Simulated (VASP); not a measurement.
# TePb (Fm-3m) in VASP: notebook

Runs on TePb. Level: LDA. Tasks: single point.

All numbers are computed with VASP 6.6.1; they aren't measurements. Logs are shortened: lines on timing, memory, paths and dates and some standing lists are left out, and cuts for length are marked.

## (1) The cell of the first run

The structure is cubic, space group Fm-3m (No. 225). Conventional cell: a = 6.250 Å, b = 6.250 Å, c = 6.250 Å, α = 90.00°, β = 90.00°, γ = 90.00°. Within 4.1 Å of Te (site symmetry m-3m) lie 6 Pb at 3.13 Å. Pb (site symmetry m-3m) has 6 Te at 3.13 Å within 4.1 Å.

## (2) Single point, LDA (30.52 Å³/atom)

INCAR

```
SYSTEM = TePb
ALGO = Normal
EDIFF = 1E-6
ENCUT = 520
GGA = CA
ISIF = 2
ISMEAR = 0
LASPH = .True.
LCHARG = .True.
LELF = .True.
LREAL = .False.
LVHAR = .True.
LWAVE = .False.
NBANDS = 17
NELM = 80
PREC = Accurate
SIGMA = 0.02
```

KPOINTS

```
k-points
0
Gamma
  20 20 20
  0 0 0
```

POSCAR

```
TePb
1.0
    0.0000000000      3.1250030524      3.1250030524
    3.1250030524      0.0000000000      3.1250030524
    3.1250030524      3.1250030524      0.0000000000
Te Pb
1 1
Direct
    0.5000000000      0.5000000000      0.5000000000
    0.0000000000      0.0000000000      0.0000000000
```

Potentials or basis: VASP PAW LDA potentials, release 64 (Te, Pb_d).

Run with:

```console
cat potpaw_LDA.64/Te/POTCAR potpaw_LDA.64/Pb_d/POTCAR > POTCAR
mpirun -np 1 vasp_std > vasp.out
```

OUTCAR:

```text
SYSTEM = TePb
   EDIFF = 1E-6
   ENCUT = 520
   GGA = CA
   ISIF = 2
   ISMEAR = 0
   LASPH = .True.
   LREAL = .False.
   NELM = 80
   PREC = Accurate

 ion  position               nearest neighbor table
   1  0.500  0.500  0.500-   2 3.13   2 3.13   2 3.13   2 3.13   2 3.13   2 3.13
   2  0.000  0.000  0.000-   1 3.13   1 3.13   1 3.13   1 3.13   1 3.13   1 3.13

  LATTYP: Found a face centered cubic cell.
 ALAT       =     6.2500061048

  Lattice vectors:

 A1 = (   0.0000000000,   3.1250030524,   3.1250030524)
 A2 = (   3.1250030524,   0.0000000000,   3.1250030524)
 A3 = (   3.1250030524,   3.1250030524,   0.0000000000)

Analysis of symmetry for initial positions (statically):
=====================================================================
 Subroutine PRICEL returns:
 Original cell was already a primitive cell.

 Routine SETGRP: Setting up the symmetry group for a
 face centered cubic supercell.

 Subroutine GETGRP returns: Found 48 space group operations
 (whereof 48 operations were pure point group operations)
 out of a pool of 48 trial point group operations.

The static configuration has the point symmetry O_h .

Analysis of symmetry for dynamics (positions and initial velocities):
=====================================================================
 Subroutine PRICEL returns:
 Original cell was already a primitive cell.

 Routine SETGRP: Setting up the symmetry group for a
 face centered cubic supercell.

 Subroutine GETGRP returns: Found 48 space group operations
 (whereof 48 operations were pure point group operations)
 out of a pool of 48 trial point group operations.

The dynamic configuration has the point symmetry O_h .

 Subroutine INISYM returns: Found 48 space group operations
 (whereof 48 operations are pure point group operations),
 and found     1 'primitive' translations

----------------------------------------------------------------------------------------

                                     Primitive cell

  volume of cell :      61.0353

  direct lattice vectors                    reciprocal lattice vectors
     0.000000000  3.125003052  3.125003052    -0.159999844  0.159999844  0.159999844
     3.125003052  0.000000000  3.125003052     0.159999844 -0.159999844  0.159999844
     3.125003052  3.125003052  0.000000000     0.159999844  0.159999844 -0.159999844

  length of vectors
     4.419421699  4.419421699  4.419421699     0.277127859  0.277127859  0.277127859

  position of ions in fractional coordinates (direct lattice)
     0.500000000  0.500000000  0.500000000
     0.000000000  0.000000000  0.000000000

  ion indices of the primitive-cell ions
   primitive index   ion index
                 1           1
                 2           2

----------------------------------------------------------------------------------------

 KPOINTS: k-points

Automatic generation of k-mesh.
 Grid dimensions read from file:
 generate k-points for:   20   20   20

 Generating k-lattice:

  Cartesian coordinates                     Fractional coordinates (reciprocal lattice)
    -0.007999992  0.007999992  0.007999992     0.050000000  0.000000000  0.000000000
     0.007999992 -0.007999992  0.007999992     0.000000000  0.050000000  0.000000000
     0.007999992  0.007999992 -0.007999992     0.000000000  0.000000000  0.050000000

  Length of vectors
     0.013856393  0.013856393  0.013856393

  Shift w.r.t. Gamma in fractional coordinates (k-lattice)
     0.000000000  0.000000000  0.000000000

 Subroutine IBZKPT returns following result:
 ===========================================

 Found    256 irreducible k-points:

 Following reciprocal coordinates:
            Coordinates               Weight
  0.000000  0.000000  0.000000      1.000000
  0.050000  0.000000  0.000000      8.000000
  0.100000  0.000000  0.000000      8.000000
  0.150000  0.000000  0.000000      8.000000
  0.200000  0.000000  0.000000      8.000000
  0.250000  0.000000  0.000000      8.000000
[... 16 lines left out ...]
 -0.400000  0.050000  0.000000     24.000000
 -0.350000  0.050000  0.000000     24.000000
 [... further k-points ...]
   k-points           NKPTS =    256   k-points in BZ     NKDIM =    256   number of bands    NBANDS=     17
   number of dos      NEDOS =    301   number of ions     NIONS =      2
   total plane-waves  NPLWV =  46656
   dimension x,y,z NGX =    36 NGY =   36 NGZ =   36
   dimension x,y,z NGXF=    72 NGYF=   72 NGZF=   72
   ions per type =               1   1
   NGX,Y,Z   is equivalent  to a cutoff of  13.54, 13.54, 13.54 a.u.
   NGXF,Y,Z  is equivalent  to a cutoff of  27.08, 27.08, 27.08 a.u.
 SYSTEM =  TePb
   PREC   = accura    normal or accurate (medium, high low for compatibility)
   ISTART =      0    job   : 0-new  1-cont  2-samecut
   ICHARG =      2    charge: 1-file 2-atom 10-const
   ISPIN  =      1    spin polarized calculation?
   LNONCOLLINEAR =      F non collinear calculations
   LSORBIT =      F    spin-orbit coupling
   LASPH  =      T    aspherical Exc in radial PAW
   ENCUT  =  520.0 eV  38.22 Ry    6.18 a.u.   8.22  8.22  8.22*2*pi/ulx,y,z
   NELM   =     80;   NELMIN=  2; NELMDL= -5     # of ELM steps
   EDIFF  = 0.1E-05   stopping-criterion for ELM
   LREAL  =      F    real-space projection
   EDIFFG = 0.1E-04   stopping-criterion for IOM
   NSW    =      0    number of steps for IOM
   IBRION =     -1    ionic relax: 0-MD 1-quasi-New 2-CG
   NFREE  =      0    steps in history (QN), initial steepest desc. (CG)
   ISIF   =      2    stress and relaxation
   ISYM   =      2    0-nonsym 1-usesym 2-fastsym
   POTIM  = 0.5000    time-step for ionic-motion
   TEBEG  =    0.0;   TEEND  =   0.0 temperature during run
   PSTRESS=    0.0 pullay stress
   NELECT =      20.0000    total number of electrons
   NUPDOWN=      -1.0000    fix difference up-down
   EMIN   =  10.00;   EMAX   =-10.00  energy-range for DOS
   EFERMI =   0.00;   METHOD = LEGACY
   ISMEAR =     0;   SIGMA  =   0.02  broadening in eV -4-tet -1-fermi 0-gaus
   EFERMI_NEDOS =   21; number of points for ismear=-14 and -15
   IALGO  =     38    algorithm
   IMIX   =      4    mixing-type and parameters
     AMIX     =   0.40;   BMIX     =  1.00
     AMIX_MAG =   1.60;   BMIX_MAG =  1.00
  volume/ion in A,a.u.               =      30.52       205.94
  Fermi-wavevector in a.u.,A,eV,Ry     =   1.128646  2.132832 17.331668  1.273842
  Thomas-Fermi vector in A             =   2.265337
   LORBIT       =      0    0 simple, 1 ext, 2 COOP (PROOUT), +10 PAW based schemes
   GGA     = CA    functional components
   LHFCALC =     F    Hartree Fock is set to
   AEXX    =    0.0000 exact exchange contribution
   IVDW    =     0    specifies the selected vdW correction
   LEPSILON=     F    determine dielectric tensor
   LRPA    =     F    only Hartree local field effects (RPA)
 non-spin polarized calculation
 Gauss-broadening in eV      SIGMA  =   0.02
  energy-cutoff  :      520.00
  volume of cell :       61.04
 maximum number of plane-waves:      1676
 NGX is ok and might be reduce to    36
   NGX = 17   NGY = 17   NGZ = 17

 number of electron      20.0000001 magnetization

 Free energy of the ion-electron system (eV)
  ---------------------------------------------------
  ext. energy  EPLUGINS =         0.00000000
  ---------------------------------------------------
  free energy    TOTEN  =        -8.73203324 eV

  energy without entropy =       -8.73203324  energy(sigma->0) =       -8.73203324

 E-fermi :   6.9527     XC(G=0): -10.0196

 val. band max:        6.8266273270   @ k =   0.5000   0.0000   0.0000
 cond. band min:       7.2274841003   @ k =   0.5000   0.0000   0.0000
 fundamental gap:      0.4008567733
 Fermi energy:         6.9526522121

 k-point     1 :       0.0000    0.0000    0.0000
  band No.  band energies     occupation
      1     -10.0868      2.00000
      2     -10.0868      2.00000
      3     -10.0642      2.00000
      4     -10.0642      2.00000
      5     -10.0642      2.00000
      6      -6.1524      2.00000
[... 9 lines left out ...]
     16      12.3336      0.00000
     17      13.6716      0.00000

 k-point     2 :       0.0500    0.0000    0.0000
  band No.  band energies     occupation
      1     -10.0873      2.00000
      2     -10.0873      2.00000
      3     -10.0641      2.00000
      4     -10.0637      2.00000
      5     -10.0637      2.00000
      6      -6.1278      2.00000
[... 9 lines left out ...]
     16      12.3889      0.00000
     17      13.9340      0.00000

 k-point     3 :       0.1000    0.0000    0.0000
  band No.  band energies     occupation
      1     -10.0887      2.00000
      2     -10.0887      2.00000
      3     -10.0639      2.00000
      4     -10.0621      2.00000
      5     -10.0621      2.00000
      6      -6.0539      2.00000
[... 9 lines left out ...]
     16      12.5425      0.00000
     17      14.5518      0.00000

 k-point     4 :       0.1500    0.0000    0.0000
  band No.  band energies     occupation
      1     -10.0912      2.00000
      2     -10.0912      2.00000
      3     -10.0636      2.00000
      4     -10.0595      2.00000
      5     -10.0595      2.00000
      6      -5.9319      2.00000
[... 9 lines left out ...]
     16      12.7811      0.00000
     17      15.3449      0.00000
[... 343 lines left out ...]
      1     -10.1122      2.00000
      2     -10.1108      2.00000
      3     -10.0620      2.00000
      4     -10.0389      2.00000
      5     -10.0387      2.00000
      6      -4.4639      2.00000
[... 9 lines left out ...]
     16      16.0139      0.00000
     17      16.4133      0.00000

 k-point    23 :      -0.4000    0.0500    0.0000
  band No.  band energies     occupation
      1     -10.1101      2.00000
      2     -10.1099      2.00000
      3     -10.0621      2.00000
      4     -10.0407      2.00000
      5     -10.0399      2.00000
      6      -4.6557      2.00000
[... 9 lines left out ...]
     16      15.8232      0.00000
     17      16.9042      0.00000

 k-point    24 :      -0.3500    0.0500    0.0000
  band No.  band energies     occupation
      1     -10.1083      2.00000
      2     -10.1066      2.00000
      3     -10.0623      2.00000
      4     -10.0437      2.00000
      5     -10.0421      2.00000
      6      -4.9201      2.00000
[... 9 lines left out ...]
     16      15.2486      0.00000
     17      17.6538      0.00000

 [... further k-points ...]

------------------------ aborting loop because EDIFF is reached ----------------------------------------

  FORCE on cell =-STRESS in cart. coord.  units (eV):
  Direction    XX          YY          ZZ          XY          YZ          ZX
  --------------------------------------------------------------------------------------
  -------------------------------------------------------------------------------------
  Total        1.3551394      1.3551394      1.3551394     -0.0000000     -0.0000000     -0.0000000
  in kB       35.5724044     35.5724044     35.5724044     -0.0000000     -0.0000000     -0.0000000
  external PRESSURE =      35.5724044 kB  Pullay stress =       0.0000000 kB

 VOLUME and BASIS-vectors are now :
 -----------------------------------------------------------------------------
  energy-cutoff  :      520.00
  volume of cell :       61.04
      direct lattice vectors                 reciprocal lattice vectors
     0.000000000  3.125003052  3.125003052    -0.159999844  0.159999844  0.159999844
     3.125003052  0.000000000  3.125003052     0.159999844 -0.159999844  0.159999844
     3.125003052  3.125003052  0.000000000     0.159999844  0.159999844 -0.159999844

 POSITION                                       TOTAL-FORCE (eV/Angst)
 -----------------------------------------------------------------------------------
      3.12500      3.12500      3.12500         0.000000      0.000000      0.000000
      0.00000      0.00000      0.00000        -0.000000     -0.000000     -0.000000
 -----------------------------------------------------------------------------------
    total drift:                               -0.000000      0.000000      0.000000

  FREE ENERGIE OF THE ION-ELECTRON SYSTEM (eV)
  ---------------------------------------------------
  free  energy   TOTEN  =        -8.7320332408 eV

  energy  without entropy=       -8.7320332408  energy(sigma->0) =       -8.73203324
```

It took 3.1 min on 1 thread of Intel Xeon Platinum 8259CL at 2.50GHz (Skylake/Cascade Lake), shared host; peak memory 0.38 GiB.

What came out:

- Free energy: -8.7320 eV
- Pressure: 3.6 GPa
- Band gap on the k mesh: 0.40 eV

Caveat: the cell stands under pressure; spin-orbit coupling is left out, which moves the levels of the heavy elements.

## (3) Single point, LDA (34.41 Å³/atom)

This run uses another cell than the first one, of 34.41 Å³/atom.

INCAR

```
SYSTEM = TePb
PREC     = Accurate       ! precision mode
ENCUT    = 520            ! plane-wave cutoff, eV
EDIFF    = 1E-6           ! SCF threshold, eV
ISMEAR   = 0              ! smearing method
SIGMA    = 0.02           ! smearing width, eV
LREAL    = .FALSE.        ! projectors in reciprocal space
LASPH    = .TRUE.         ! aspherical terms in the spheres
NELM     = 60             ! most SCF steps
ALGO     = Normal         ! electronic algorithm
ISIF     = 2              ! what is computed and relaxed
LWAVE    = .FALSE.        ! write WAVECAR
LCHARG   = .FALSE.        ! write CHGCAR
GGA      = CA             ! functional
NBANDS   = 17             ! bands
```

KPOINTS

```
Automatic mesh
0
G
  20 20 20
  0 0 0
```

POSCAR

```
TePb
1.0
    0.0000000000      3.2526933100      3.2526933100
    3.2526933100      0.0000000000      3.2526933100
    3.2526933100      3.2526933100      0.0000000000
Te Pb
1 1
Direct
    0.5000000000      0.5000000000      0.5000000000
    0.0000000000      0.0000000000      0.0000000000
```

Potentials or basis: VASP PAW LDA potentials, release 64 (Te, Pb_d).

Run with:

```console
cat potpaw_LDA.64/Te/POTCAR potpaw_LDA.64/Pb_d/POTCAR > POTCAR
mpirun -np 1 vasp_std > vasp.out
```

OUTCAR:

```text
SYSTEM = TePb
   PREC = Accurate
   ENCUT = 520
   EDIFF = 1E-6
   ISMEAR = 0
   LREAL = .FALSE.
   LASPH = .TRUE.
   NELM = 60
   ISIF = 2
   GGA = CA

 ion  position               nearest neighbor table
   1  0.500  0.500  0.500-   2 3.25   2 3.25   2 3.25   2 3.25   2 3.25   2 3.25
   2  0.000  0.000  0.000-   1 3.25   1 3.25   1 3.25   1 3.25   1 3.25   1 3.25

  LATTYP: Found a face centered cubic cell.
 ALAT       =     6.5053866200

  Lattice vectors:

 A1 = (   0.0000000000,   3.2526933100,   3.2526933100)
 A2 = (   3.2526933100,   0.0000000000,   3.2526933100)
[... 666 lines left out ...]

  FORCE on cell =-STRESS in cart. coord.  units (eV):
  Direction    XX          YY          ZZ          XY          YZ          ZX
  --------------------------------------------------------------------------------------
  -------------------------------------------------------------------------------------
  Total       -1.0505103     -1.0505103     -1.0505103      0.0000000     -0.0000000      0.0000000
  in kB      -24.4540919    -24.4540919    -24.4540919      0.0000000     -0.0000000      0.0000000
  external PRESSURE =     -24.4540919 kB  Pullay stress =       0.0000000 kB

 VOLUME and BASIS-vectors are now :
 -----------------------------------------------------------------------------
  energy-cutoff  :      520.00
  volume of cell :       68.83
      direct lattice vectors                 reciprocal lattice vectors
     0.000000000  3.252693310  3.252693310    -0.153718765  0.153718765  0.153718765
     3.252693310  0.000000000  3.252693310     0.153718765 -0.153718765  0.153718765
     3.252693310  3.252693310  0.000000000     0.153718765  0.153718765 -0.153718765

 POSITION                                       TOTAL-FORCE (eV/Angst)
 -----------------------------------------------------------------------------------
      3.25269      3.25269      3.25269         0.000000     -0.000000     -0.000000
      0.00000      0.00000      0.00000        -0.000000      0.000000      0.000000
 -----------------------------------------------------------------------------------
    total drift:                               -0.000000      0.000000      0.000000

  FREE ENERGIE OF THE ION-ELECTRON SYSTEM (eV)
  ---------------------------------------------------
  free  energy   TOTEN  =        -8.7455748282 eV

  energy  without entropy=       -8.7455748282  energy(sigma->0) =       -8.74557483
```

stdout:

```text
POSCAR found type information on POSCAR TePb
 POSCAR found :  2 types and       2 ions
 scaLAPACK will be used
 LDA part: xc-table for (Slater(with rela. corr.)+CA(PZ))
 , standard interpolation
 POSCAR, INCAR and KPOINTS ok, starting setup
 FFT: planning ... GRIDC
 FFT: planning ... GRID_SOFT
 FFT: planning ... GRID
 WAVECAR not read
 entering main loop
```

Wall time 2.8 min (1 thread of Intel Xeon Platinum 8259CL at 2.50GHz (Skylake/Cascade Lake), shared host); peak memory 0.42 GiB.

What came out:

```
Free energy            : -8.7456 eV
Pressure               : -2.4 GPa
Band gap on the k mesh : 0.68 eV
```

Caveat: spin-orbit coupling is left out, which moves the levels of the heavy elements. A k mesh can miss the band edges.
